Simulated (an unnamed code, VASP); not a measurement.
# SnSeS in two plane-wave programs, part 2 of 2

Aim: how closely do two programs agree when they are given the same cell, functional and k mesh? Of the first pair: The structure shown is the start of the unnamed-code relaxation below; VASP solves that cell, so the two are compared at the walk's first step.

VASP 6.6.1 and the unnamed code.

So far: Set-up; the unnamed code: relaxation, PBE; VASP: single point, PBE, start cell, pair 1.

### 3. VASP: single point, PBE, start cell, pair 1 (continued)

Level of this step: PBE; plane waves and PAW (Sn_d, Se, S) (VASP).

Numbers of over 12 decimals in the logs are rounded to 6 here.

From OUTCAR (step 3):

```text
ion  position               nearest neighbor table
   1  0.000  0.000  0.318-   3 2.30   3 2.30   3 2.30   2 2.44   2 2.44   2 2.44
   2  0.667  0.333  0.370-   1 2.44   1 2.44   1 2.44
   3  0.333  0.667  0.275-   1 2.30   1 2.30   1 2.30

  LATTYP: Found a hexagonal cell.
 ALAT       =     3.3170260000
 C/A-ratio  =     8.8494624401

 Subroutine GETGRP returns: Found  6 space group operations
 (whereof  6 operations were pure point group operations)

The static configuration has the point symmetry C_3v.

 Found     10 irreducible k-points:

   k-points           NKPTS =     10   k-points in BZ     NKDIM =     10   number of bands    NBANDS=     19

   dimension x,y,z NGX =    24 NGY =   24 NGZ =  192
   dimension x,y,z NGXF=    48 NGYF=   48 NGZF=  384

   ENCUT  =  400.0 eV  29.40 Ry    5.42 a.u.   5.41  5.41 47.87*2*pi/ulx,y,z

   NELECT =      26.0000    total number of electrons

 k-points in reciprocal lattice and weights: Automatic mesh
   0.00000000  0.00000000  0.00000000       0.016
   0.12500000 -0.00000000  0.00000000       0.094
   0.25000000 -0.00000000  0.00000000       0.094
   0.37500000 -0.00000000  0.00000000       0.094
   0.50000000 -0.00000000  0.00000000       0.047
   0.12500000  0.12500000  0.00000000       0.094
   0.25000000  0.12500000  0.00000000       0.188
   0.37500000  0.12500000  0.00000000       0.188
   0.25000000  0.25000000  0.00000000       0.094
   0.37500000  0.25000000  0.00000000       0.094

 dipolmoment           0.000000      0.000000      0.007270 electrons x Angstroem

 average (electrostatic) potential at core
       1-109.9976       2 -60.3174       3 -94.3742

 E-fermi :  -1.9383

 k-point     1 :       0.0000    0.0000    0.0000
  band No.  band energies     occupation
    ...
      9      -5.1576      2.00000
     10      -4.4149      2.00000
     11      -4.4149      2.00000
     12      -2.3705      1.99965
     13      -2.3705      1.99965
     14       0.4385      0.00000
     15       1.3827      0.00000
     16       2.3153      0.00000
     17       2.5969      0.00000
     18       2.5969      0.00000
    ...

 k-point     2 :       0.1250   -0.0000    0.0000
  band No.  band energies     occupation
    ...
      9      -5.8500      2.00000
     10      -4.9645      2.00000
     11      -4.8786      2.00000
     12      -3.7285      2.00000
     13      -2.5188      1.99998
     14       1.0459      0.00000
     15       1.8184      0.00000
     16       2.2342      0.00000
     17       2.6981      0.00000
     18       2.9812      0.00000
    ...

 k-point     3 :       0.2500   -0.0000    0.0000
  band No.  band energies     occupation
    ...
      9      -7.9022      2.00000
     10      -5.7623      2.00000
     11      -5.7228      2.00000
     12      -4.5619      2.00000
     13      -2.8650      2.00000
     14      -0.0207      0.00000
     15       2.1181      0.00000
     16       2.7102      0.00000
     17       3.3349      0.00000
     18       3.8033      0.00000
    ...

  Total       19.5697004     19.5697034     15.4647991      0.0000000      0.0000000      0.0000000
  in kB      112.0987001    112.0987172     88.5851008      0.0000000      0.0000000      0.0000000
  external PRESSURE =     104.2608394 kB  Pullay stress =       0.0000000 kB

  energy-cutoff  :      400.00
  volume of cell :      279.70
      direct lattice vectors                 reciprocal lattice vectors
     3.317026000  0.000000000  0.000000000     0.301474875  0.174056587  0.000000000
    -1.658513000  2.872629000  0.000000000     0.000000000  0.348113174  0.000000000
     0.000000000  0.000000000 29.353897000     0.000000000  0.000000000  0.034067027

 POSITION                                       TOTAL-FORCE (eV/Angst)
 -----------------------------------------------------------------------------------
      0.00000      0.00000      9.33650         0.000000      0.000000      1.432721
      1.65851      0.95754     10.84863        -0.000000      0.000000      4.927250
     -0.00000      1.91509      8.07168         0.000000     -0.000000     -6.359970
 -----------------------------------------------------------------------------------
    total drift:                               -0.000000      0.000000     -0.001639

  FREE ENERGIE OF THE ION-ELECTRON SYSTEM (eV)
  ---------------------------------------------------
  free  energy   TOTEN  =        -9.5667106060 eV

  energy  without entropy=       -9.5666979217  energy(sigma->0) =       -9.56670426

 vacuum level on the upper side and lower side of the slab         2.738         2.600

 total charge
# of ion       s       p       d       tot
------------------------------------------
    1        1.043   1.498  10.381  12.922
    2        1.487   2.537   0.063   4.087
    3        1.359   2.555   0.000   3.914
--------------------------------------------------
tot          3.890   6.589  10.444  20.923

[... 3 further parts left out ...]
```

### 4. Comparison

Known differences besides the potentials themselves: the unnamed code cuts the interaction across the vacuum, VASP repeats the sheet with a dipole correction (LDIPOL); the data sets hold 36 valence electrons in the unnamed code (on its default PAW (the set named soft_2) files) and 26 in VASP; the cutoff is 420 eV in the unnamed code and 400 eV in VASP. Total energies have different zeros and are not compared.

Forces (eV/Å; atoms numbered as in POSCAR):

| atom | unnamed code x, y, z | VASP x, y, z |
| --- | --- | --- |
| Sn1 | 0.000, 0.000, 1.504 | 0.000, 0.000, 1.433 |
| Se2 | 0.000, 0.000, 4.885 | 0.000, 0.000, 4.927 |
| S3 | 0.000, 0.000, -6.389 | 0.000, 0.000, -6.360 |

The forces differ by 29 meV/Å r.m.s., which is 1.1 % of the r.m.s. force of 2.724 eV/Å (both taken over all components). Where the cell holds vacuum, a pressure given here is an average over it and none of the material.

### 5. The unnamed code: relaxation, PBE

This run makes the geometry at which the two programs are then compared.

The structure compared here is the end of the unnamed-code relaxation.

This is the run of step 2 again, met here at its other cell.

### 6. VASP: single point, PBE, relaxed cell, pair 2

The same cell, functional, mesh and smearing now go to VASP, with its own data sets.

Input file INCAR:

```
SYSTEM = SnSeS
PREC = Accurate
ENCUT = 400
EDIFF = 1E-06
NELM = 120
ISMEAR = -1
SIGMA = 0.05
LREAL = .FALSE.
ALGO = Normal
GGA = PE
NBANDS = 19
LORBIT = 11
LWAVE = .FALSE.
LCHARG = .FALSE.
ISIF = 2
LDIPOL = .TRUE.
IDIPOL = 3
DIPOL = 0.5 0.5 0.321
LVHAR = .TRUE.
LASPH = .TRUE.
GGA_COMPAT = .FALSE.
EFERMI = MIDGAP
NELMDL = -8
KPAR = 2
```

Input file POSCAR:

```
SnSeS
1.0
    3.7848912485      0.0000000033      0.0000000000
   -1.8924456271      3.2778119701      0.0000000000
    0.0000000000      0.0000000000     29.3538970518
Sn Se S
1 1 1
Direct
    0.0000000000      0.0000000000      0.3190947777
    0.6666666667      0.3333333333      0.3741074809
    0.3333333333      0.6666666667      0.2694232275
```

Input file KPOINTS:

```
Automatic mesh
0
Gamma
8 8 1
0 0 0
```

PAW data sets: Sn_d, Se and S (PBE family, release 64).

On the command line:

```bash
mpirun -np 2 vasp_std
```

Log:

```text
[... set-up lines as in an earlier step ...]
 entering main loop
       N       E                     dE             d eps       ncg     rms          rms(c)
DAV:   1     0.168459925945E+03    0.16846E+03   -0.93944E+03   460   0.837E+02
DAV:   2     0.721914323941E+01   -0.16124E+03   -0.15768E+03   513   0.213E+02
DAV:   3    -0.123877835211E+02   -0.19607E+02   -0.19546E+02   485   0.852E+01
DAV:   4    -0.128942518730E+02   -0.50647E+00   -0.50595E+00   535   0.173E+01
[...]
DAV:  23    -0.124955609496E+02   -0.31810E-05   -0.60297E-08   394   0.979E-04    0.269E-04
DAV:  24    -0.124955620513E+02   -0.11016E-05   -0.16619E-08   426   0.458E-04    0.431E-04
DAV:  25    -0.124955627293E+02   -0.67807E-06   -0.55444E-09   372   0.261E-04
   1 F= -.12495563E+02 E0= -.12495558E+02  d E =-.930625E-05
```

Hardware: 2 MPI ranks of Intel Xeon Platinum 8259CL at 2.50GHz (Skylake/Cascade Lake), shared host.

Parts of OUTCAR (step 6):

```text
  Total       -0.0049430     -0.0049430     -0.0086486     -0.0000000      0.0000000      0.0000000
  in kB       -0.0217471     -0.0217471     -0.0380500     -0.0000000      0.0000000      0.0000000
  external PRESSURE =      -0.0271814 kB  Pullay stress =       0.0000000 kB

 POSITION                                       TOTAL-FORCE (eV/Angst)
 -----------------------------------------------------------------------------------
      0.00000      0.00000      9.36668        -0.000000      0.000000     -0.014984
      1.89245      1.09260     10.98151         0.000000     -0.000000      0.013507
     -0.00000      2.18521      7.90862        -0.000000      0.000000      0.001477
 -----------------------------------------------------------------------------------
    total drift:                               -0.000000      0.000000      0.000328

  FREE ENERGIE OF THE ION-ELECTRON SYSTEM (eV)
  ---------------------------------------------------
  free  energy   TOTEN  =       -12.4955627293 eV

  energy  without entropy=      -12.4955534231  energy(sigma->0) =      -12.49555808

[... 1 part as in an earlier step ...]

[... 2 further parts left out ...]
[key lines of the parts left out:]
E-fermi :  -3.6137
```

### 7. Side by side

What differs besides the data sets and the points named for the pairs above, as far as they apply: the data sets hold 36 valence electrons in the unnamed code (on its default PAW (the set named soft_2) files) and 26 in VASP. Total energies have different zeros and are not compared.

The two programs side by side:

```csv
quantity,unnamed code,VASP,difference
gap on the k mesh (eV),0.968,0.963,+0.004
```

The largest component of a force difference here is 11 meV/Å. A gap on the mesh is an upper bound, since the band edges may lie between its points. Where the cell holds vacuum, a pressure given here is an average over it and none of the material.

### 8. What came out

```yaml
r_m_s_force_difference_single_point_pbe_start_cell_pair_1: 1.1 % of the r.m.s. force
difference_in_gap_on_the_k_mesh_single_point_pbe_relaxed_cell_pair_2: 0.0044 eV
```

The r.m.s. force difference is 1.1 % of the r.m.s. force (single point, PBE, start cell, pair 1), within the 3 % picked in this series as the mark of a large difference. The data sets hold unlike numbers of valence electrons (36 in the unnamed code and 26 in VASP), so part of the differences may come from the potentials. Such differences can come from data sets, numerical settings and the points named under the comparisons, not from the functional's error against experiment.

[Lines on the potential files, build, host, timing and source positions are cut from VASP's logs without a mark.]

[Logs are printed without paths, hosts, clocks, repeated set-up lines and the standing remarks that a program may print on its own settings, such as how far it seeks lower states.]

[Hosts, paths, dates, database ids (printed as entryN), source tags and the programs' standing remarks are cut or masked in the printed files.]

[VASP runs that did not converge can be left out without a line of their own.]
